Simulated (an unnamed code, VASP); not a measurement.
# Ti in two plane-wave programs, part 2 of 2

Aim: how closely do two programs agree when they are given the same cell, functional and k mesh? Of the first pair: The structure shown is the start of the unnamed-code relaxation below; VASP solves that cell, so the two are compared at the walk's first step.

VASP 6.6.1 and the unnamed code.

So far. Step 4 (Comparison): The forces differ by 1.8 meV/Å r.m.s., which is 0.6 % of the r.m.s. force of 0.332 eV/Å (both taken over all components). Where the cell holds vacuum, a pressure given here is an average over it and none of the material. Step 5 (unnamed code: relaxation, PBEsol): This is the run of step 2 again, met here at its other cell.

## 6. VASP: single point, PBEsol, relaxed atoms in a fixed cell, pair 2

Level of this step: PBEsol; plane waves and PAW (Ti_sv) (VASP).

The same cell, functional, mesh and smearing now go to VASP, with its own data sets.

INCAR reads:

```
SYSTEM = Ti
PREC = Accurate
ENCUT = 400
EDIFF = 1E-06
NELM = 120
ISMEAR = -1
SIGMA = 0.05
LREAL = .FALSE.
ALGO = Normal
GGA = PS
NBANDS = 44
LASPH = .TRUE.
LORBIT = 11
LWAVE = .FALSE.
LCHARG = .FALSE.
ISIF = 2
GGA_COMPAT = .FALSE.
KPAR = 2
```

POSCAR reads:

```
Ti
1.0
    2.9500000000      0.0000000000      0.0000000000
   -1.4750000000      2.5547749412      0.0000000000
    0.0000000000      0.0000000000     25.7000000000
Ti
6
Direct
    0.3333333333      0.6666666667      0.7175830087
    0.6666666666      0.3333333334      0.6353019685
    0.3333333333      0.6666666667      0.5455252920
    0.6666666666      0.3333333334      0.4544747080
    0.3333333333      0.6666666667      0.3646980315
    0.6666666666      0.3333333334      0.2824169913
```

KPOINTS reads:

```
Automatic mesh
0
Gamma
12 12 1
0 0 0
```

PAW data sets: Ti_sv (PBE family, release 64).

Launch:

```sh
mpirun -np 2 vasp_std
```

Numbers of over 12 decimals in the logs are rounded to 6 here.

The program printed:

```text
[banner, memory and clock lines left out]
running    2 mpi-ranks, on    1 nodes
[...]
[... a notice as in an earlier step ...]

 LDA part: xc-table for (Slater+PW92), standard interpolation
 POSCAR, INCAR and KPOINTS ok, starting setup
[...]
entering main loop
       N       E                     dE             d eps       ncg     rms          rms(c)
DAV:   1     0.866620634004E+03    0.86662E+03   -0.35511E+04  1888   0.155E+03
DAV:   2     0.721044761706E+02   -0.79452E+03   -0.78321E+03  1724   0.519E+02
DAV:   3    -0.340684337815E+02   -0.10617E+03   -0.10362E+03  2684   0.167E+02
DAV:   4    -0.547386404552E+02   -0.20670E+02   -0.20472E+02  2448   0.602E+01
[...]
DAV:  29    -0.479888207160E+02   -0.31572E-05   -0.48793E-07  1152   0.438E-03    0.165E-03
DAV:  30    -0.479888221369E+02   -0.14209E-05   -0.17639E-07  1060   0.266E-03    0.224E-03
DAV:  31    -0.479888226325E+02   -0.49566E-06   -0.15293E-07  1068   0.362E-03
   1 F= -.47988823E+02 E0= -.47952857E+02  d E =-.719303E-01
```

OUTCAR, selected parts (step 6):

```text
  Total       -3.8128155     -3.8128155     -1.2644706      0.0000000      0.0000000      0.0000000
  in kB      -31.5390483    -31.5390483    -10.4595147      0.0000000      0.0000000      0.0000000
  external PRESSURE =     -24.5125371 kB  Pullay stress =       0.0000000 kB

 POSITION                                       TOTAL-FORCE (eV/Angst)
 -----------------------------------------------------------------------------------
     -0.00000      1.70318     18.44188         0.000000      0.000000      0.001172
      1.47500      0.85159     16.32726        -0.000000      0.000000      0.004378
     -0.00000      1.70318     14.02000        -0.000000      0.000000     -0.316003
      1.47500      0.85159     11.68000         0.000000      0.000000      0.316003
     -0.00000      1.70318      9.37274         0.000000      0.000000     -0.004378
      1.47500      0.85159      7.25812        -0.000000     -0.000000     -0.001172
 -----------------------------------------------------------------------------------
    total drift:                                0.000003     -0.000001     -0.000000

  FREE ENERGIE OF THE ION-ELECTRON SYSTEM (eV)
  ---------------------------------------------------
  free  energy   TOTEN  =       -47.9888226325 eV

  energy  without entropy=      -47.9168923499  energy(sigma->0) =      -47.95285749

[... 2 parts as in an earlier step ...]

[... 1 further part left out ...]
[key lines of the parts left out:]
E-fermi :   2.4715
```

## 7. Side by side

Forces (eV/Å; atoms numbered as in POSCAR):

```csv
atom,"unnamed code x, y, z","VASP x, y, z"
Ti1,"0.000, 0.000, -0.003","0.000, 0.000, 0.001"
Ti2,"0.000, 0.000, 0.015","0.000, 0.000, 0.004"
Ti3,"0.000, 0.000, -0.319","0.000, 0.000, -0.316"
Ti4,"0.000, 0.000, 0.319","0.000, 0.000, 0.316"
Ti5,"0.000, 0.000, -0.015","0.000, 0.000, -0.004"
Ti6,"0.000, 0.000, 0.003","0.000, 0.000, -0.001"
```

The forces differ by 4.0 meV/Å r.m.s., which is 3.8 % of the r.m.s. force of 0.105 eV/Å (both taken over all components). Where the cell holds vacuum, a pressure given here is an average over it and none of the material.

## 8. VASP: single point, PBEsol, pair 3

A single point takes one fixed geometry, so differences don't come from the geometry; what else differs is listed under the comparison.

INCAR is that of step 6.

POSCAR is that of step 6.

KPOINTS reads:

```
Automatic mesh
0
Gamma
18 18 1
0 0 0
```

Launch:

```sh
mpirun -np 2 vasp_std
```

The program printed:

```text
[... set-up lines as in an earlier step ...]
 entering main loop
       N       E                     dE             d eps       ncg     rms          rms(c)
DAV:   1     0.869154438303E+03    0.86915E+03   -0.35404E+04  3640   0.155E+03
DAV:   2     0.727502154654E+02   -0.79640E+03   -0.78518E+03  3356   0.520E+02
DAV:   3    -0.335767125756E+02   -0.10633E+03   -0.10392E+03  5188   0.167E+02
DAV:   4    -0.546660538984E+02   -0.21089E+02   -0.20877E+02  4856   0.604E+01
[...]
DAV:  28    -0.479906599831E+02   -0.44718E-05   -0.65977E-07  2256   0.789E-03    0.441E-03
DAV:  29    -0.479906613300E+02   -0.13468E-05   -0.52820E-07  2228   0.495E-03    0.229E-03
DAV:  30    -0.479906611787E+02    0.15124E-06   -0.18079E-07  2092   0.313E-03
   1 F= -.47990661E+02 E0= -.47955912E+02  d E =-.694992E-01
```

OUTCAR, selected parts (step 8):

```text
  Total       -3.7821073     -3.7821073     -1.3055847      0.0000000      0.0000000      0.0000000
  in kB      -31.2850344    -31.2850344    -10.7996042      0.0000000      0.0000000      0.0000000
  external PRESSURE =     -24.4565577 kB  Pullay stress =       0.0000000 kB

 POSITION                                       TOTAL-FORCE (eV/Angst)
 -----------------------------------------------------------------------------------
     -0.00000      1.70318     18.44188        -0.000000     -0.000000     -0.002117
      1.47500      0.85159     16.32726        -0.000000     -0.000000      0.004652
     -0.00000      1.70318     14.02000         0.000000      0.000000     -0.319643
      1.47500      0.85159     11.68000        -0.000000     -0.000000      0.319643
     -0.00000      1.70318      9.37274         0.000000      0.000000     -0.004652
      1.47500      0.85159      7.25812         0.000000      0.000000      0.002117
 -----------------------------------------------------------------------------------
    total drift:                                0.000003     -0.000001     -0.000000

  FREE ENERGIE OF THE ION-ELECTRON SYSTEM (eV)
  ---------------------------------------------------
  free  energy   TOTEN  =       -47.9906611787 eV

  energy  without entropy=      -47.9211620027  energy(sigma->0) =      -47.95591159

[... 1 part as in an earlier step ...]

[... 2 further parts left out ...]
[key lines of the parts left out:]
E-fermi :   2.4782
```

## 9. The unnamed code: single point, PBEsol, pair 3

The same cell, functional, mesh and smearing now go to the unnamed code, which takes its cutoff from its data sets.

The cell is taken from a series of runs on this material, whose earlier steps may have relaxed, scaled, displaced or heated it; both programs get it as it stands.

input.yaml reads:

```yaml
crystal:
  lattice:
    - [2.95, 0.0, 0.0]
    - [-1.475, 2.5547749412, 0.0]
    - [0.0, 0.0, 25.7]
  atoms:
    - { symbol: Ti, position: [0.3333333333, 0.6666666667, 0.7175830087] }
    - { symbol: Ti, position: [0.6666666667, 0.3333333333, 0.6353019685] }
    - { symbol: Ti, position: [0.3333333333, 0.6666666667, 0.545525292] }
    - { symbol: Ti, position: [0.6666666667, 0.3333333333, 0.454474708] }
    - { symbol: Ti, position: [0.3333333333, 0.6666666667, 0.3646980315] }
    - { symbol: Ti, position: [0.6666666667, 0.3333333333, 0.2824169913] }
kpoints:
  mp_grid: { grid: [18, 18, 1] }
scf:
  occupations: { method: fermi_dirac, width: 0.05 }
  n_extra_bands: 8
hamiltonian:
  xc: pbesol
  pseudopotentials: { kind: paw, paw: { folder: soft_1 }, xc_functional: pbe }
output:
  forces: true
  write_potential: true
  volumetric_format: []
  dos:
    projected: true
    de: 0.05
    e_range: [-30, 12]
    method: { smearing: { sigma: 0.15, scheme: gaussian } }
  eigenstates:
    kpoints:
      - [0.33333333, 0.33333333, 0.0]
      - [0.31666667, 0.31666667, 0.0]
      - [0.3, 0.3, 0.0]
      - [0.28333333, 0.28333333, 0.0]
      - [0.26666667, 0.26666667, 0.0]
      - [0.25, 0.25, 0.0]
      - [0.23333333, 0.23333333, 0.0]
      - [0.21666667, 0.21666667, 0.0]
      - [0.2, 0.2, 0.0]
      - [0.18333333, 0.18333333, 0.0]
      - [0.16666667, 0.16666667, 0.0]
      - [0.15, 0.15, 0.0]
      - [0.13333333, 0.13333333, 0.0]
      - [0.11666667, 0.11666667, 0.0]
      - [0.1, 0.1, 0.0]
      - [0.08333333, 0.08333333, 0.0]
      - [0.06666667, 0.06666667, 0.0]
      - [0.05, 0.05, 0.0]
      - [0.03333333, 0.03333333, 0.0]
      - [0.01666667, 0.01666667, 0.0]
      - [0.0, 0.0, 0.0]
      - [0.02777778, 0.0, 0.0]
      - [0.05555556, 0.0, 0.0]
      - [0.08333333, 0.0, 0.0]
      - [0.11111111, 0.0, 0.0]
      - [0.13888889, 0.0, 0.0]
      - [0.16666667, 0.0, 0.0]
      - [0.19444444, 0.0, 0.0]
      - [0.22222222, 0.0, 0.0]
      - [0.25, 0.0, 0.0]
      - [0.27777778, 0.0, 0.0]
      - [0.30555556, 0.0, 0.0]
      - [0.33333333, 0.0, 0.0]
      - [0.36111111, 0.0, 0.0]
      - [0.38888889, 0.0, 0.0]
      - [0.41666667, 0.0, 0.0]
      - [0.44444444, 0.0, 0.0]
      - [0.47222222, 0.0, 0.0]
      - [0.5, 0.0, 0.0]
      - [0.48333333, 0.03333333, 0.0]
      - [0.46666667, 0.06666667, 0.0]
      - [0.45, 0.1, 0.0]
      - [0.43333333, 0.13333333, 0.0]
      - [0.41666667, 0.16666667, 0.0]
      - [0.4, 0.2, 0.0]
      - [0.38333333, 0.23333333, 0.0]
      - [0.36666667, 0.26666667, 0.0]
      - [0.35, 0.3, 0.0]
    e_range: [-8.0, 4.0]
    unfold:
      supercell_matrix: [[1, 0, 0], [0, 1, 0], [0, 0, 1]]
      layers:
        axis: 3
        edges: [0.126775, 0.409586, 0.409686, 0.590314, 0.590414, 0.873224]
```

Launch:

```sh
dft run input.yaml --threads 4 --pin off --max-ram 14336MiB --backend cpu --events-out ev --progress --plain --runs-dir out
```

The program printed:

```text
[...]
Crystal: 6 atoms, lattice volume = 193.690 Å³
Basis set: ecut = 420 eV, 3709 PW (Γ), exchange–correlation on 40×40×360 points (8 copies of the dense FFT grid, shifted against one another)
Bands: 44, of which v1, the nominal top of the filled ones, is band 36 counted from 1 (35 counted from 0)
Symmetry: 12 space group operations
[...]
k-points: 37 of 324
[...]
max |Σ_I F_I| component: 5.03e-17 eV/Å
--- Band table (eV; the first three rows and the last of 37) ---
  k-point 0: bands = [... 32 lower, 5.4624, 5.6148, 5.6956, 5.6956, 5.7090, 5.7090, 5.8060, 5.8060, ... 4 higher]
  k-point 1: bands = [... 32 lower, 5.4037, 5.4632, 5.6104, 5.6877, 5.6958, 5.7353, 5.7635, 5.8358, ... 4 higher]
  k-point 2: bands = [... 32 lower, 5.1787, 5.3085, 5.3337, 5.5102, 5.5746, 5.8468, 5.8470, 5.9041, ... 4 higher]
  k-point 36: bands = [... 32 lower, 3.8925, 4.3551, 4.3551, 5.0280, 5.0280, 5.2529, 5.2529, 5.2624, ... 4 higher]
[key lines of the parts left out:]
SCF converged after 12 iterations
Free energy (F): -14841.386020 eV
Fermi energy:    5.142522 eV
```

Elapsed: 23 s, on 4 threads of Intel Xeon at 2.50GHz (Skylake/Cascade Lake), shared host; peak memory 0.72 GiB.

## 10. Side by side

Forces (eV/Å; atoms numbered as in POSCAR):

| atom | unnamed code x, y, z | VASP x, y, z |
| --- | --- | --- |
| Ti1 | 0.000, 0.000, -0.006 | 0.000, 0.000, -0.002 |
| Ti2 | 0.000, 0.000, 0.015 | 0.000, 0.000, 0.005 |
| Ti3 | 0.000, 0.000, -0.323 | 0.000, 0.000, -0.320 |
| Ti4 | 0.000, 0.000, 0.323 | 0.000, 0.000, 0.320 |
| Ti5 | 0.000, 0.000, -0.015 | 0.000, 0.000, -0.005 |
| Ti6 | 0.000, 0.000, 0.006 | 0.000, 0.000, 0.002 |

The forces differ by 3.9 meV/Å r.m.s., which is 3.6 % of the r.m.s. force of 0.107 eV/Å (both taken over all components). Where the cell holds vacuum, a pressure given here is an average over it and none of the material.

## 11. Summary of results

- r.m.s. force difference (single point, PBEsol, start cell, pair 1): 0.55 % of the r.m.s. force
- r.m.s. force difference (single point, PBEsol, relaxed atoms in a fixed cell, pair 2): 4.0 meV/Å
- r.m.s. force difference (single point, PBEsol, pair 3): 3.9 meV/Å

**Reading.** The r.m.s. force difference is 4.0 meV/Å (single point, PBEsol, relaxed atoms in a fixed cell, pair 2), within the 12 meV/Å picked in this series as the mark of a large difference. Pairs 2 and 3 hold one cell, so they aren't independent. How closely two codes agree says nothing of how well the functional describes the real material.

[Lines on the potential files, build, host, timing and source positions are cut from VASP's logs without a mark.]

[Logs are printed without paths, hosts, clocks, repeated set-up lines and the standing remarks that a program may print on its own settings, such as how far it seeks lower states.]

[Hosts, paths, dates, database ids (printed as entryN), source tags and the programs' standing remarks are cut or masked in the printed files.]

[VASP runs that did not converge can be left out without a line of their own.]
